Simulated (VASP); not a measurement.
# BaTlO3 (Pm-3m) in VASP: single point with PBEsol

Aim: the single point of BaTlO3 with PBEsol.

Program: VASP 6.6.1. These are calculated values, not measurements. Logs are shortened: lines on timing, memory, paths and dates and some standing lists are left out, and cuts for length are marked.

**1. The cell of the first run**

Symmetry: Pm-3m, No. 221, cubic system. The conventional cell has a = 4.277 Å, b = 4.277 Å, c = 4.277 Å, α = 90.00°, β = 90.00°, γ = 90.00°. Within 4.0 Å of Ba (site symmetry m-3m) lie 12 O at 3.02 Å and 8 Tl at 3.70 Å. Within 2.8 Å of Tl (site symmetry m-3m) lie 6 O at 2.14 Å. Within 2.8 Å of O (site symmetry 4/mmm) lie 2 Tl at 2.14 Å.

**2. Single point, PBEsol**

Contents of INCAR:

```
  ALGO = Normal
  EDIFF = 1E-6
  ENCUT = 600
  GGA = PS
  GGA_COMPAT = F
  ISIF = 2
  ISMEAR = -1
  LASPH = T
  LCHARG = F
  LREAL = F
  LWAVE = F
  NBANDS = 28
  NELM = 120
  PREC = Accurate
  SIGMA = 0.15
```

Contents of KPOINTS:

```
k-points
0
Gamma
  5 5 5
```

Contents of POSCAR:

```
BaTlO3
1.0
    4.2774365449      0.0000000000      0.0000000000
    0.0000000000      4.2774365449      0.0000000000
    0.0000000000      0.0000000000      4.2774365449
Ba Tl O
1 1 3
Direct
    0.0000000000      0.0000000000      0.0000000000
    0.5000000000      0.5000000000      0.5000000000
    0.5000000000      0.5000000000      0.0000000000
    0.5000000000      0.0000000000      0.5000000000
    0.0000000000      0.5000000000      0.5000000000
```

Potentials or basis: VASP PAW PBE potentials, release 64 (Ba_sv, Tl_d, O).

Run with:

```bash
$ cat potpaw_PBE.64/Ba_sv/POTCAR potpaw_PBE.64/Tl_d/POTCAR potpaw_PBE.64/O/POTCAR > POTCAR
$ mpirun -np 1 vasp_std > vasp.out
```

OUTCAR:

```text
EDIFF = 1E-6
   ENCUT = 600
   GGA = PS
   ISIF = 2
   ISMEAR = -1
   LASPH = T
   LREAL = F
   NELM = 120
   PREC = Accurate

 ion  position               nearest neighbor table
   1  0.000  0.000  0.000-   3 3.02   4 3.02   5 3.02   4 3.02   5 3.02   3 3.02   5 3.02   5 3.02
                             3 3.02   4 3.02   4 3.02   3 3.02   2 3.70   2 3.70   2 3.70   2 3.70
   2  0.500  0.500  0.500-   3 2.14   4 2.14   5 2.14   3 2.14   4 2.14   5 2.14   1 3.70   1 3.70
                             1 3.70   1 3.70   1 3.70   1 3.70   1 3.70   1 3.70
   3  0.500  0.500  0.000-   2 2.14   2 2.14   1 3.02   1 3.02   1 3.02   1 3.02
   4  0.500  0.000  0.500-   2 2.14   2 2.14   1 3.02   1 3.02   1 3.02   1 3.02
   5  0.000  0.500  0.500-   2 2.14   2 2.14   1 3.02   1 3.02   1 3.02   1 3.02

  LATTYP: Found a simple cubic cell.
 ALAT       =     4.2774365449

  Lattice vectors:

 A1 = (   4.2774365449,   0.0000000000,   0.0000000000)
 A2 = (   0.0000000000,   4.2774365449,   0.0000000000)
 A3 = (   0.0000000000,   0.0000000000,   4.2774365449)

Analysis of symmetry for initial positions (statically):
=====================================================================
 Subroutine PRICEL returns:
 Original cell was already a primitive cell.

 Routine SETGRP: Setting up the symmetry group for a
 simple cubic supercell.

 Subroutine GETGRP returns: Found 48 space group operations
 (whereof 48 operations were pure point group operations)
 out of a pool of 48 trial point group operations.

The static configuration has the point symmetry O_h .

Analysis of symmetry for dynamics (positions and initial velocities):
=====================================================================
 Subroutine PRICEL returns:
 Original cell was already a primitive cell.

 Routine SETGRP: Setting up the symmetry group for a
 simple cubic supercell.

 Subroutine GETGRP returns: Found 48 space group operations
 (whereof 48 operations were pure point group operations)
 out of a pool of 48 trial point group operations.

The dynamic configuration has the point symmetry O_h .

 Subroutine INISYM returns: Found 48 space group operations
 (whereof 48 operations are pure point group operations),
 and found     1 'primitive' translations

----------------------------------------------------------------------------------------

                                     Primitive cell

  volume of cell :      78.2620

  direct lattice vectors                    reciprocal lattice vectors
     4.277436545  0.000000000  0.000000000     0.233784882  0.000000000  0.000000000
     0.000000000  4.277436545  0.000000000     0.000000000  0.233784882  0.000000000
     0.000000000  0.000000000  4.277436545     0.000000000  0.000000000  0.233784882

  length of vectors
     4.277436545  4.277436545  4.277436545     0.233784882  0.233784882  0.233784882

  position of ions in fractional coordinates (direct lattice)
     0.000000000  0.000000000  0.000000000
     0.500000000  0.500000000  0.500000000
     0.500000000  0.500000000  0.000000000
     0.500000000  0.000000000  0.500000000
     0.000000000  0.500000000  0.500000000

  ion indices of the primitive-cell ions
   primitive index   ion index
                 1           1
                 2           2
                 3           3
                 4           4
                 5           5

----------------------------------------------------------------------------------------

 KPOINTS: k-points

Automatic generation of k-mesh.
 Grid dimensions read from file:
 generate k-points for:    5    5    5

 Generating k-lattice:

  Cartesian coordinates                     Fractional coordinates (reciprocal lattice)
     0.046756976  0.000000000  0.000000000     0.200000000  0.000000000  0.000000000
     0.000000000  0.046756976  0.000000000     0.000000000  0.200000000  0.000000000
     0.000000000  0.000000000  0.046756976     0.000000000  0.000000000  0.200000000

  Length of vectors
     0.046756976  0.046756976  0.046756976

  Shift w.r.t. Gamma in fractional coordinates (k-lattice)
     0.000000000  0.000000000  0.000000000

 Subroutine IBZKPT returns following result:
 ===========================================

 Found     10 irreducible k-points:

 Following reciprocal coordinates:
            Coordinates               Weight
  0.000000  0.000000  0.000000      1.000000
  0.200000  0.000000  0.000000      6.000000
  0.400000  0.000000  0.000000      6.000000
  0.200000  0.200000  0.000000     12.000000
  0.400000  0.200000  0.000000     24.000000
  0.400000  0.400000  0.000000     12.000000
  0.200000  0.200000  0.200000      8.000000
  0.400000  0.200000  0.200000     24.000000
  0.400000  0.400000  0.200000     24.000000
  0.400000  0.400000  0.400000      8.000000
   k-points           NKPTS =     10   k-points in BZ     NKDIM =     10   number of bands    NBANDS=     28
   number of dos      NEDOS =    301   number of ions     NIONS =      5
   total plane-waves  NPLWV =  46656
   dimension x,y,z NGX =    36 NGY =   36 NGZ =   36
   dimension x,y,z NGXF=    72 NGYF=   72 NGZF=   72
   ions per type =               1   1   3
   NGX,Y,Z   is equivalent  to a cutoff of  13.99, 13.99, 13.99 a.u.
   NGXF,Y,Z  is equivalent  to a cutoff of  27.98, 27.98, 27.98 a.u.
 SYSTEM =  unknown system
   PREC   = accura    normal or accurate (medium, high low for compatibility)
   ISTART =      0    job   : 0-new  1-cont  2-samecut
   ICHARG =      2    charge: 1-file 2-atom 10-const
   ISPIN  =      1    spin polarized calculation?
   LNONCOLLINEAR =      F non collinear calculations
   LSORBIT =      F    spin-orbit coupling
   LASPH  =      T    aspherical Exc in radial PAW
   ENCUT  =  600.0 eV  44.10 Ry    6.64 a.u.   8.54  8.54  8.54*2*pi/ulx,y,z
   NELM   =    120;   NELMIN=  2; NELMDL= -5     # of ELM steps
   EDIFF  = 0.1E-05   stopping-criterion for ELM
   LREAL  =      F    real-space projection
   EDIFFG = 0.1E-04   stopping-criterion for IOM
   NSW    =      0    number of steps for IOM
   IBRION =     -1    ionic relax: 0-MD 1-quasi-New 2-CG
   NFREE  =      0    steps in history (QN), initial steepest desc. (CG)
   ISIF   =      2    stress and relaxation
   ISYM   =      2    0-nonsym 1-usesym 2-fastsym
   POTIM  = 0.5000    time-step for ionic-motion
   TEBEG  =    0.0;   TEEND  =   0.0 temperature during run
   PSTRESS=    0.0 pullay stress
   NELECT =      41.0000    total number of electrons
   NUPDOWN=      -1.0000    fix difference up-down
   EMIN   =  10.00;   EMAX   =-10.00  energy-range for DOS
   EFERMI =   0.00;   METHOD = LEGACY
   ISMEAR =    -1;   SIGMA  =   0.15  broadening in eV -4-tet -1-fermi 0-gaus
   EFERMI_NEDOS =   21; number of points for ismear=-14 and -15
   IALGO  =     38    algorithm
   IMIX   =      4    mixing-type and parameters
     AMIX     =   0.40;   BMIX     =  1.00
     AMIX_MAG =   1.60;   BMIX_MAG =  1.00
  volume/ion in A,a.u.               =      15.65       105.63
  Fermi-wavevector in a.u.,A,eV,Ry     =   1.319732  2.493933 23.697180  1.741694
  Thomas-Fermi vector in A             =   2.449609
   LORBIT       =      0    0 simple, 1 ext, 2 COOP (PROOUT), +10 PAW based schemes
   GGA     = PS    functional components
   LHFCALC =     F    Hartree Fock is set to
   AEXX    =    0.0000 exact exchange contribution
   IVDW    =     0    specifies the selected vdW correction
   LEPSILON=     F    determine dielectric tensor
   LRPA    =     F    only Hartree local field effects (RPA)
 non-spin polarized calculation
  energy-cutoff  :      600.00
  volume of cell :       78.26
 maximum number of plane-waves:      2622
 NGX is ok and might be reduce to    36
   NGX = 17   NGY = 17   NGZ = 17

 number of electron      41.0000026 magnetization

 Free energy of the ion-electron system (eV)
  ---------------------------------------------------
  ext. energy  EPLUGINS =         0.00000000
  ---------------------------------------------------
  free energy    TOTEN  =       -27.25798668 eV

  energy without entropy =      -27.13472242  energy(sigma->0) =      -27.19635455

 E-fermi :   3.0837     XC(G=0): -10.8320

 val. band max:        2.8229306711   @ k =   0.4000   0.4000   0.4000
 cond. band min:       3.6021426887   @ k =   0.4000   0.4000   0.4000
 fundamental gap:      0.7792120176
 Fermi energy:         3.0836625810

 k-point     1 :       0.0000    0.0000    0.0000
  band No.  band energies     occupation
      1     -22.2463      2.00000
      2     -14.1731      2.00000
      3     -13.5492      2.00000
      4     -13.5492      2.00000
      5      -7.3831      2.00000
      6      -7.3831      2.00000
[... 20 lines left out ...]
     27      10.2046      0.00000
     28      10.2046      0.00000

 k-point     2 :       0.2000    0.0000    0.0000
  band No.  band energies     occupation
      1     -22.2314      2.00000
      2     -14.1346      2.00000
      3     -13.5435      2.00000
      4     -13.4626      2.00000
      5      -7.4164      2.00000
      6      -7.4164      2.00000
[... 20 lines left out ...]
     27      10.5503      0.00000
     28      10.5503      0.00000

 k-point     3 :       0.4000    0.0000    0.0000
  band No.  band energies     occupation
      1     -22.2071      2.00000
      2     -14.1410      2.00000
      3     -13.5343      2.00000
      4     -13.2024      2.00000
      5      -7.5548      2.00000
      6      -7.4684      2.00000
[... 20 lines left out ...]
     27      11.0651      0.00000
     28      12.1155      0.00000

 k-point     4 :       0.2000    0.2000    0.0000
  band No.  band energies     occupation
      1     -22.2177      2.00000
      2     -14.0579      2.00000
      3     -13.4831      2.00000
      4     -13.4544      2.00000
      5      -7.4641      2.00000
      6      -7.4067      2.00000
[... 144 lines left out ...]
     27      11.0261      0.00000
     28      12.5661      0.00000

 k-point     9 :       0.4000    0.4000    0.2000
  band No.  band energies     occupation
      1     -22.1663      2.00000
      2     -13.6462      2.00000
      3     -13.2622      2.00000
      4     -13.2498      2.00000
      5      -7.7380      2.00000
      6      -7.7133      2.00000
[... 20 lines left out ...]
     27      11.6810      0.00000
     28      13.0338      0.00000

 k-point    10 :       0.4000    0.4000    0.4000
  band No.  band energies     occupation
      1     -22.1501      2.00000
      2     -13.3119      2.00000
      3     -13.2060      2.00000
      4     -13.2060      2.00000
      5      -7.9258      2.00000
      6      -7.9258      2.00000
[... 20 lines left out ...]
     27      11.5883      0.00000
     28      13.2406      0.00000

------------------------ aborting loop because EDIFF is reached ----------------------------------------

  FORCE on cell =-STRESS in cart. coord.  units (eV):
  Direction    XX          YY          ZZ          XY          YZ          ZX
  --------------------------------------------------------------------------------------
  -------------------------------------------------------------------------------------
  Total        0.3493768      0.3493768      0.3493768      0.0000000      0.0000000     -0.0000000
  in kB        7.1524349      7.1524349      7.1524349      0.0000000      0.0000000     -0.0000000
  external PRESSURE =       7.1524349 kB  Pullay stress =       0.0000000 kB

 VOLUME and BASIS-vectors are now :
 -----------------------------------------------------------------------------
  energy-cutoff  :      600.00
  volume of cell :       78.26
      direct lattice vectors                 reciprocal lattice vectors
     4.277436545  0.000000000  0.000000000     0.233784882  0.000000000  0.000000000
     0.000000000  4.277436545  0.000000000     0.000000000  0.233784882  0.000000000
     0.000000000  0.000000000  4.277436545     0.000000000  0.000000000  0.233784882

 POSITION                                       TOTAL-FORCE (eV/Angst)
 -----------------------------------------------------------------------------------
      0.00000      0.00000      0.00000         0.000000      0.000000      0.000000
      2.13872      2.13872      2.13872         0.000000      0.000000      0.000000
      2.13872      2.13872      0.00000         0.000000      0.000000      0.000000
      2.13872      0.00000      2.13872         0.000000      0.000000      0.000000
      0.00000      2.13872      2.13872         0.000000      0.000000      0.000000
 -----------------------------------------------------------------------------------
    total drift:                                0.000000      0.000000      0.000000

  FREE ENERGIE OF THE ION-ELECTRON SYSTEM (eV)
  ---------------------------------------------------
  free  energy   TOTEN  =       -27.2579866808 eV

  energy  without entropy=      -27.1347224249  energy(sigma->0) =      -27.19635455
```

It took 20 s on 1 thread of Intel Xeon 8481C, shared host; peak memory 0.22 GiB.

What came out:

```yaml
Free_energy: -27.2580 eV
Pressure: 0.7 GPa
Band_gap_on_the_k_mesh: zero (an odd number of electrons rules out a gap without spin polarisation)
```

Levels at points of the mesh, in eV from the Fermi level:
| k point | band 19 | band 20 | band 21 | band 22 | band 23 | band 24 |
| --- | --- | --- | --- | --- | --- | --- |
| (0.00, 0.00, 0.00) | -0.69 | -0.69 | -0.69 | 0.60 | 4.63 | 4.63 |

Caveat: the PAW data sets were made with another functional, which shifts forces and pressure a little; spin-orbit coupling is left out, which moves the levels of the heavy elements; an odd number of electrons without spin polarisation forces a metal; a magnetic or distorted state may lie lower.

The gap in the log of VASP goes by the Fermi energy; the results here count the filled bands.